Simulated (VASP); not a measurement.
# ScGa2 (Imma) in VASP: single point with r2SCAN

Aim: the single point of ScGa2 with r2SCAN.

Program: VASP 6.6.1. These are calculated values, not measurements. Logs are shortened: lines on timing, memory, paths and dates and some standing lists are left out, and cuts for length are marked.

### 1 The cell of the first run

Symmetry: Imma, No. 74, orthorhombic system. Conventional cell: a = 4.068 Å, b = 6.554 Å, c = 7.814 Å, α = 90.00°, β = 90.00°, γ = 90.00°. Within 3.8 Å of Sc (site symmetry mm2) lie 12 Ga at 2.92 to 3.40 Å and 4 Sc at 3.40 to 3.61 Å. Ga (site symmetry m) has 4 Ga at 2.48 to 2.67 Å and 6 Sc at 2.92 to 3.40 Å within 3.4 Å.

### 2 Single point, r2SCAN

Contents of POSCAR:

```
ScGa2
1.0
   -2.0341773500      3.2770965400      3.9068836500
    2.0341773500     -3.2770965400      3.9068836500
    2.0341773500      3.2770965400     -3.9068836500
Sc Ga
2 4
Direct
    0.8088718758      0.5588718758      0.2500000000
    0.1911281242      0.4411281242      0.7500000000
    0.2049604495      0.1589253115      0.0460351380
    0.6128901735      0.1589253115      0.4539648620
    0.7950395505      0.8410746885      0.9539648620
    0.3871098265      0.8410746885      0.5460351380
```

Contents of INCAR.step1:

```
SYSTEM = ScGa2
ALGO = Normal
EDIFF = 1E-4
ENCUT = 520
GGA = PE
ISMEAR = -1
LASPH = .TRUE.
LCHARG = .FALSE.
LREAL = .FALSE.
LWAVE = .TRUE.
NBANDS = 46
NELM = 60
PREC = Accurate
SIGMA = 0.1
```

Contents of INCAR.step2:

```
SYSTEM = ScGa2
ALGO = Normal
EDIFF = 1E-6
ENCUT = 520
ISIF = 2
ISMEAR = -1
ISTART = 1
LASPH = .TRUE.
LCHARG = .FALSE.
LMIXTAU = .TRUE.
LREAL = .FALSE.
LWAVE = .FALSE.
METAGGA = R2SCAN
NBANDS = 46
NELM = 60
PREC = Accurate
SIGMA = 0.1
```

Contents of KPOINTS:

```
k-points
0
G
  8 8 8
  0 0 0
```

Potentials or basis: VASP PAW PBE potentials, release 64 (Sc_sv, Ga_d).

Launch:

```
> cat potpaw_PBE.64/Sc_sv/POTCAR potpaw_PBE.64/Ga_d/POTCAR > POTCAR
> cp INCAR.step1 INCAR
> mpirun -np 1 vasp_std > vasp.out
> cp INCAR.step2 INCAR
> mpirun -np 1 vasp_std > vasp.out
```

OUTCAR:

```text
SYSTEM = ScGa2
   EDIFF = 1E-6
   ENCUT = 520
   ISIF = 2
   ISMEAR = -1
   ISTART = 1
   LASPH = .TRUE.
   LREAL = .FALSE.
   METAGGA = R2SCAN
   NELM = 60
   PREC = Accurate

 ion  position               nearest neighbor table
   1  0.809  0.559  0.250-   3 2.92   4 2.92   3 2.92   4 2.92   5 2.94   6 2.94   6 2.97   5 2.97
                             5 2.97   6 2.97   2 3.40   2 3.40
   2  0.191  0.441  0.750-   6 2.92   5 2.92   6 2.92   5 2.92   3 2.94   4 2.94   4 2.97   4 2.97
                             3 2.97   3 2.97   1 3.40   1 3.40
   3  0.205  0.159  0.046-   6 2.48   6 2.48   5 2.56   4 2.67   1 2.92   1 2.92   2 2.94   2 2.97
                             2 2.97
   4  0.613  0.159  0.454-   5 2.48   5 2.48   6 2.56   3 2.67   1 2.92   1 2.92   2 2.94   2 2.97
                             2 2.97
   5  0.795  0.841  0.954-   4 2.48   4 2.48   3 2.56   6 2.67   2 2.92   2 2.92   1 2.94   1 2.97
                             1 2.97
   6  0.387  0.841  0.546-   3 2.48   3 2.48   4 2.56   5 2.67   2 2.92   2 2.92   1 2.94   1 2.97
                             1 2.97

  LATTYP: Found a body centered orthorhombic cell.
 ALAT       =     4.0683547000
 B/A-ratio  =     1.6110181052
 C/A-ratio  =     1.9206209577

  Lattice vectors:

 A1 = (  -2.0341773500,   3.2770965400,   3.9068836500)
 A2 = (   2.0341773500,  -3.2770965400,   3.9068836500)
 A3 = (   2.0341773500,   3.2770965400,  -3.9068836500)

Analysis of symmetry for initial positions (statically):
=====================================================================
 Subroutine PRICEL returns:
 Original cell was already a primitive cell.

 Routine SETGRP: Setting up the symmetry group for a
 body centered orthorhombic supercell.

 Subroutine GETGRP returns: Found  8 space group operations
 (whereof  4 operations were pure point group operations)
 out of a pool of  8 trial point group operations.

The static configuration has the point symmetry C_2h.
 The point group associated with its full space group is D_2h.

Analysis of symmetry for dynamics (positions and initial velocities):
=====================================================================
 Subroutine PRICEL returns:
 Original cell was already a primitive cell.

 Routine SETGRP: Setting up the symmetry group for a
 body centered orthorhombic supercell.

 Subroutine GETGRP returns: Found  8 space group operations
 (whereof  4 operations were pure point group operations)
 out of a pool of  8 trial point group operations.

The dynamic configuration has the point symmetry C_2h.
 The point group associated with its full space group is D_2h.

 Subroutine INISYM returns: Found  8 space group operations
 (whereof  4 operations are pure point group operations),
 and found     1 'primitive' translations

----------------------------------------------------------------------------------------

                                     Primitive cell

  volume of cell :     104.1762

  direct lattice vectors                    reciprocal lattice vectors
    -2.034177350  3.277096540  3.906883650     0.000000000  0.152574083  0.127979240
     2.034177350 -3.277096540  3.906883650     0.245799610  0.000000000  0.127979240
     2.034177350  3.277096540 -3.906883650     0.245799610  0.152574083  0.000000000

  length of vectors
     5.490080061  5.490080061  5.490080061     0.199142001  0.277121155  0.289303127

  position of ions in fractional coordinates (direct lattice)
     0.808871876  0.558871876  0.250000000
     0.191128124  0.441128124  0.750000000
     0.204960449  0.158925311  0.046035138
     0.612890173  0.158925311  0.453964862
     0.795039551  0.841074689  0.953964862
     0.387109827  0.841074689  0.546035138

  ion indices of the primitive-cell ions
   primitive index   ion index
                 1           1
                 2           2
                 3           3
                 4           4
                 5           5
                 6           6

----------------------------------------------------------------------------------------

 KPOINTS: k-points

Automatic generation of k-mesh.
 Grid dimensions read from file:
 generate k-points for:    8    8    8

 Generating k-lattice:

  Cartesian coordinates                     Fractional coordinates (reciprocal lattice)
     0.000000000  0.019071760  0.015997405     0.125000000  0.000000000  0.000000000
     0.030724951  0.000000000  0.015997405     0.000000000  0.125000000  0.000000000
     0.030724951  0.019071760  0.000000000     0.000000000  0.000000000  0.125000000

  Length of vectors
     0.024892750  0.034640144  0.036162891

  Shift w.r.t. Gamma in fractional coordinates (k-lattice)
     0.000000000  0.000000000  0.000000000

 Subroutine IBZKPT returns following result:
 ===========================================

 Found     95 irreducible k-points:

 Following reciprocal coordinates:
            Coordinates               Weight
  0.000000  0.000000  0.000000      1.000000
  0.125000  0.000000  0.000000      4.000000
  0.250000  0.000000  0.000000      4.000000
  0.375000  0.000000 -0.000000      4.000000
  0.500000  0.000000  0.000000      2.000000
  0.000000  0.125000  0.000000      4.000000
[... 16 lines left out ...]
  0.125000  0.375000  0.000000      8.000000
  0.250000  0.375000 -0.000000      8.000000
 [... further k-points ...]
   k-points           NKPTS =     95   k-points in BZ     NKDIM =     95   number of bands    NBANDS=     46
   number of dos      NEDOS =    301   number of ions     NIONS =      6
   total plane-waves  NPLWV =  74088
   dimension x,y,z NGX =    42 NGY =   42 NGZ =   42
   dimension x,y,z NGXF=    84 NGYF=   84 NGZF=   84
   ions per type =               2   4
   NGX,Y,Z   is equivalent  to a cutoff of  12.72, 12.72, 12.72 a.u.
   NGXF,Y,Z  is equivalent  to a cutoff of  25.44, 25.44, 25.44 a.u.
 SYSTEM =  ScGa2
   PREC   = accura    normal or accurate (medium, high low for compatibility)
   ISTART =      1    job   : 0-new  1-cont  2-samecut
   ICHARG =      0    charge: 1-file 2-atom 10-const
   ISPIN  =      1    spin polarized calculation?
   LNONCOLLINEAR =      F non collinear calculations
   LSORBIT =      F    spin-orbit coupling
   LASPH  =      T    aspherical Exc in radial PAW
   ENCUT  =  520.0 eV  38.22 Ry    6.18 a.u.  10.21 10.21 10.21*2*pi/ulx,y,z
   NELM   =     60;   NELMIN=  2; NELMDL=  0     # of ELM steps
   EDIFF  = 0.1E-05   stopping-criterion for ELM
   LREAL  =      F    real-space projection
   EDIFFG = 0.1E-04   stopping-criterion for IOM
   NSW    =      0    number of steps for IOM
   IBRION =     -1    ionic relax: 0-MD 1-quasi-New 2-CG
   NFREE  =      0    steps in history (QN), initial steepest desc. (CG)
   ISIF   =      2    stress and relaxation
   ISYM   =      2    0-nonsym 1-usesym 2-fastsym
   POTIM  = 0.5000    time-step for ionic-motion
   TEBEG  =    0.0;   TEEND  =   0.0 temperature during run
   PSTRESS=    0.0 pullay stress
   NELECT =      74.0000    total number of electrons
   NUPDOWN=      -1.0000    fix difference up-down
   EMIN   =  10.00;   EMAX   =-10.00  energy-range for DOS
   EFERMI =   0.00;   METHOD = LEGACY
   ISMEAR =    -1;   SIGMA  =   0.10  broadening in eV -4-tet -1-fermi 0-gaus
   EFERMI_NEDOS =   21; number of points for ismear=-14 and -15
   IALGO  =     38    algorithm
   IMIX   =      4    mixing-type and parameters
     AMIX     =   0.40;   BMIX     =  1.00
     AMIX_MAG =   1.60;   BMIX_MAG =  1.00
  volume/ion in A,a.u.               =      17.36       117.17
  Fermi-wavevector in a.u.,A,eV,Ry     =   1.460705  2.760333 29.030201  2.133660
  Thomas-Fermi vector in A             =   2.577123
   LORBIT       =      0    0 simple, 1 ext, 2 COOP (PROOUT), +10 PAW based schemes
   METAGGA = R2SCAN    functional components
   LHFCALC =     F    Hartree Fock is set to
   AEXX    =    0.0000 exact exchange contribution
   IVDW    =     0    specifies the selected vdW correction
   LEPSILON=     F    determine dielectric tensor
   LRPA    =     F    only Hartree local field effects (RPA)
 non-spin polarized calculation
  energy-cutoff  :      520.00
  volume of cell :      104.18
 maximum number of plane-waves:      2838
 NGX is ok and might be reduce to    42
   NGX = 21   NGY = 21   NGZ = 21

 number of electron      73.9999993 magnetization

 Free energy of the ion-electron system (eV)
  ---------------------------------------------------
  ext. energy  EPLUGINS =         0.00000000
  ---------------------------------------------------
  free energy    TOTEN  =       -72.32891876 eV

  energy without entropy =      -72.23707353  energy(sigma->0) =      -72.28299615

 E-fermi :   6.2108     XC(G=0): -12.4556

 val. band max:        6.2101873816   @ k =   0.1250   0.3750   0.1250
 cond. band min:       6.2126801976   @ k =   0.3750   0.1250   0.1250
 fundamental gap:      0.0024928160
 Fermi energy:         6.2107858968

 k-point     1 :       0.0000    0.0000    0.0000
  band No.  band energies     occupation
      1     -45.4098      2.00000
      2     -45.3906      2.00000
      3     -23.1448      2.00000
      4     -23.1233      2.00000
      5     -23.0966      2.00000
      6     -23.0931      2.00000
[... 38 lines left out ...]
     45      10.0981      0.00000
     46      10.1067      0.00000

 k-point     2 :       0.1250    0.0000    0.0000
  band No.  band energies     occupation
      1     -45.4091      2.00000
      2     -45.3913      2.00000
      3     -23.1411      2.00000
      4     -23.1244      2.00000
      5     -23.0992      2.00000
      6     -23.0904      2.00000
[... 38 lines left out ...]
     45      10.0852      0.00000
     46      10.1042      0.00000

 k-point     3 :       0.2500    0.0000    0.0000
  band No.  band energies     occupation
      1     -45.4073      2.00000
      2     -45.3931      2.00000
      3     -23.1336      2.00000
      4     -23.1236      2.00000
      5     -23.1025      2.00000
      6     -23.0871      2.00000
[... 1018 lines left out ...]
     45       9.5590      0.00000
     46      10.0681      0.00000

 k-point    24 :       0.2500    0.3750   -0.0000
  band No.  band energies     occupation
      1     -45.4034      2.00000
      2     -45.3948      2.00000
      3     -23.1447      2.00000
      4     -23.1315      2.00000
      5     -23.1233      2.00000
      6     -23.0864      2.00000
[... 38 lines left out ...]
     45       9.6260      0.00000
     46      10.0784      0.00000

 [... further k-points ...]

------------------------ aborting loop because EDIFF is reached ----------------------------------------

  FORCE on cell =-STRESS in cart. coord.  units (eV):
  Direction    XX          YY          ZZ          XY          YZ          ZX
  --------------------------------------------------------------------------------------
  -------------------------------------------------------------------------------------
  Total        1.3239770      1.3169191      1.3184565      0.0000000      0.0000000      0.0000000
  in kB       20.3620964     20.2535504     20.2771948      0.0000000      0.0000000      0.0000000
  external PRESSURE =      20.2976139 kB  Pullay stress =       0.0000000 kB

 VOLUME and BASIS-vectors are now :
 -----------------------------------------------------------------------------
  energy-cutoff  :      520.00
  volume of cell :      104.18
      direct lattice vectors                 reciprocal lattice vectors
    -2.034177350  3.277096540  3.906883650     0.000000000  0.152574083  0.127979240
     2.034177350 -3.277096540  3.906883650     0.245799610  0.000000000  0.127979240
     2.034177350  3.277096540 -3.906883650     0.245799610  0.152574083  0.000000000

 POSITION                                       TOTAL-FORCE (eV/Angst)
 -----------------------------------------------------------------------------------
      0.00000      1.63855      4.36689         0.000000     -0.000000      0.007768
      2.03418      1.63855     -0.46001        -0.000000     -0.000000     -0.007768
     -0.00000      0.30172      1.24181         0.000000      0.001513      0.007613
      0.00000      2.97537      1.24181         0.000000     -0.001513      0.007613
      2.03418      2.97537      2.66508         0.000000     -0.001513     -0.007613
      2.03418      0.30172      2.66508        -0.000000      0.001513     -0.007613
 -----------------------------------------------------------------------------------
    total drift:                                0.000000     -0.000000      0.000000

  FREE ENERGIE OF THE ION-ELECTRON SYSTEM (eV)
  ---------------------------------------------------
  free  energy   TOTEN  =       -72.3289187619 eV

  energy  without entropy=      -72.2370735348  energy(sigma->0) =      -72.28299615
```

It took 68 min on 1 thread of Intel Xeon 8259CL, shared host; peak memory 0.53 GiB.

Results:

| Property | Result |
| --- | --- |
| Free energy | -72.3289 eV |
| Pressure | 2.0 GPa |
| Largest force | 0.008 eV/Å |
| Band gap on the k mesh | zero (bands 37 and 38 overlap by 1.45 eV) |

Forces in eV/Å, atoms in the order of the input:
```
Sc   0.000  0.000  0.008
Sc   0.000  0.000 -0.008
Ga   0.000  0.002  0.008
Ga   0.000 -0.002  0.008
Ga   0.000 -0.002 -0.008
Ga   0.000  0.002 -0.008
```

Levels at points of the mesh, in eV from the Fermi level:
```csv
k point,band 33,band 34,band 35,band 36,band 37,band 38,band 39,band 40,band 41,band 42
"(0.00, 0.00, 0.00)",-3.13,-1.84,-1.74,-1.65,-1.14,0.15,1.54,1.55,2.66,2.69
"(0.50, 0.00, 0.00)",-2.30,-1.97,-1.19,-0.62,-0.23,0.74,0.76,2.00,2.07,2.85
"(0.00, 0.50, 0.00)",-3.32,-3.18,-2.12,-2.08,-1.52,0.37,1.67,2.12,2.40,2.78
"(0.50, 0.50, 0.00)",-3.79,-3.79,-1.24,-1.24,-0.34,-0.34,2.51,2.51,2.67,2.67
"(0.50, 0.50, 0.50)",-1.92,-0.87,-0.27,0.28,0.47,1.03,1.14,1.31,1.52,1.98
```

Caveat: the PAW data sets were made with another functional, which shifts forces and pressure a little.
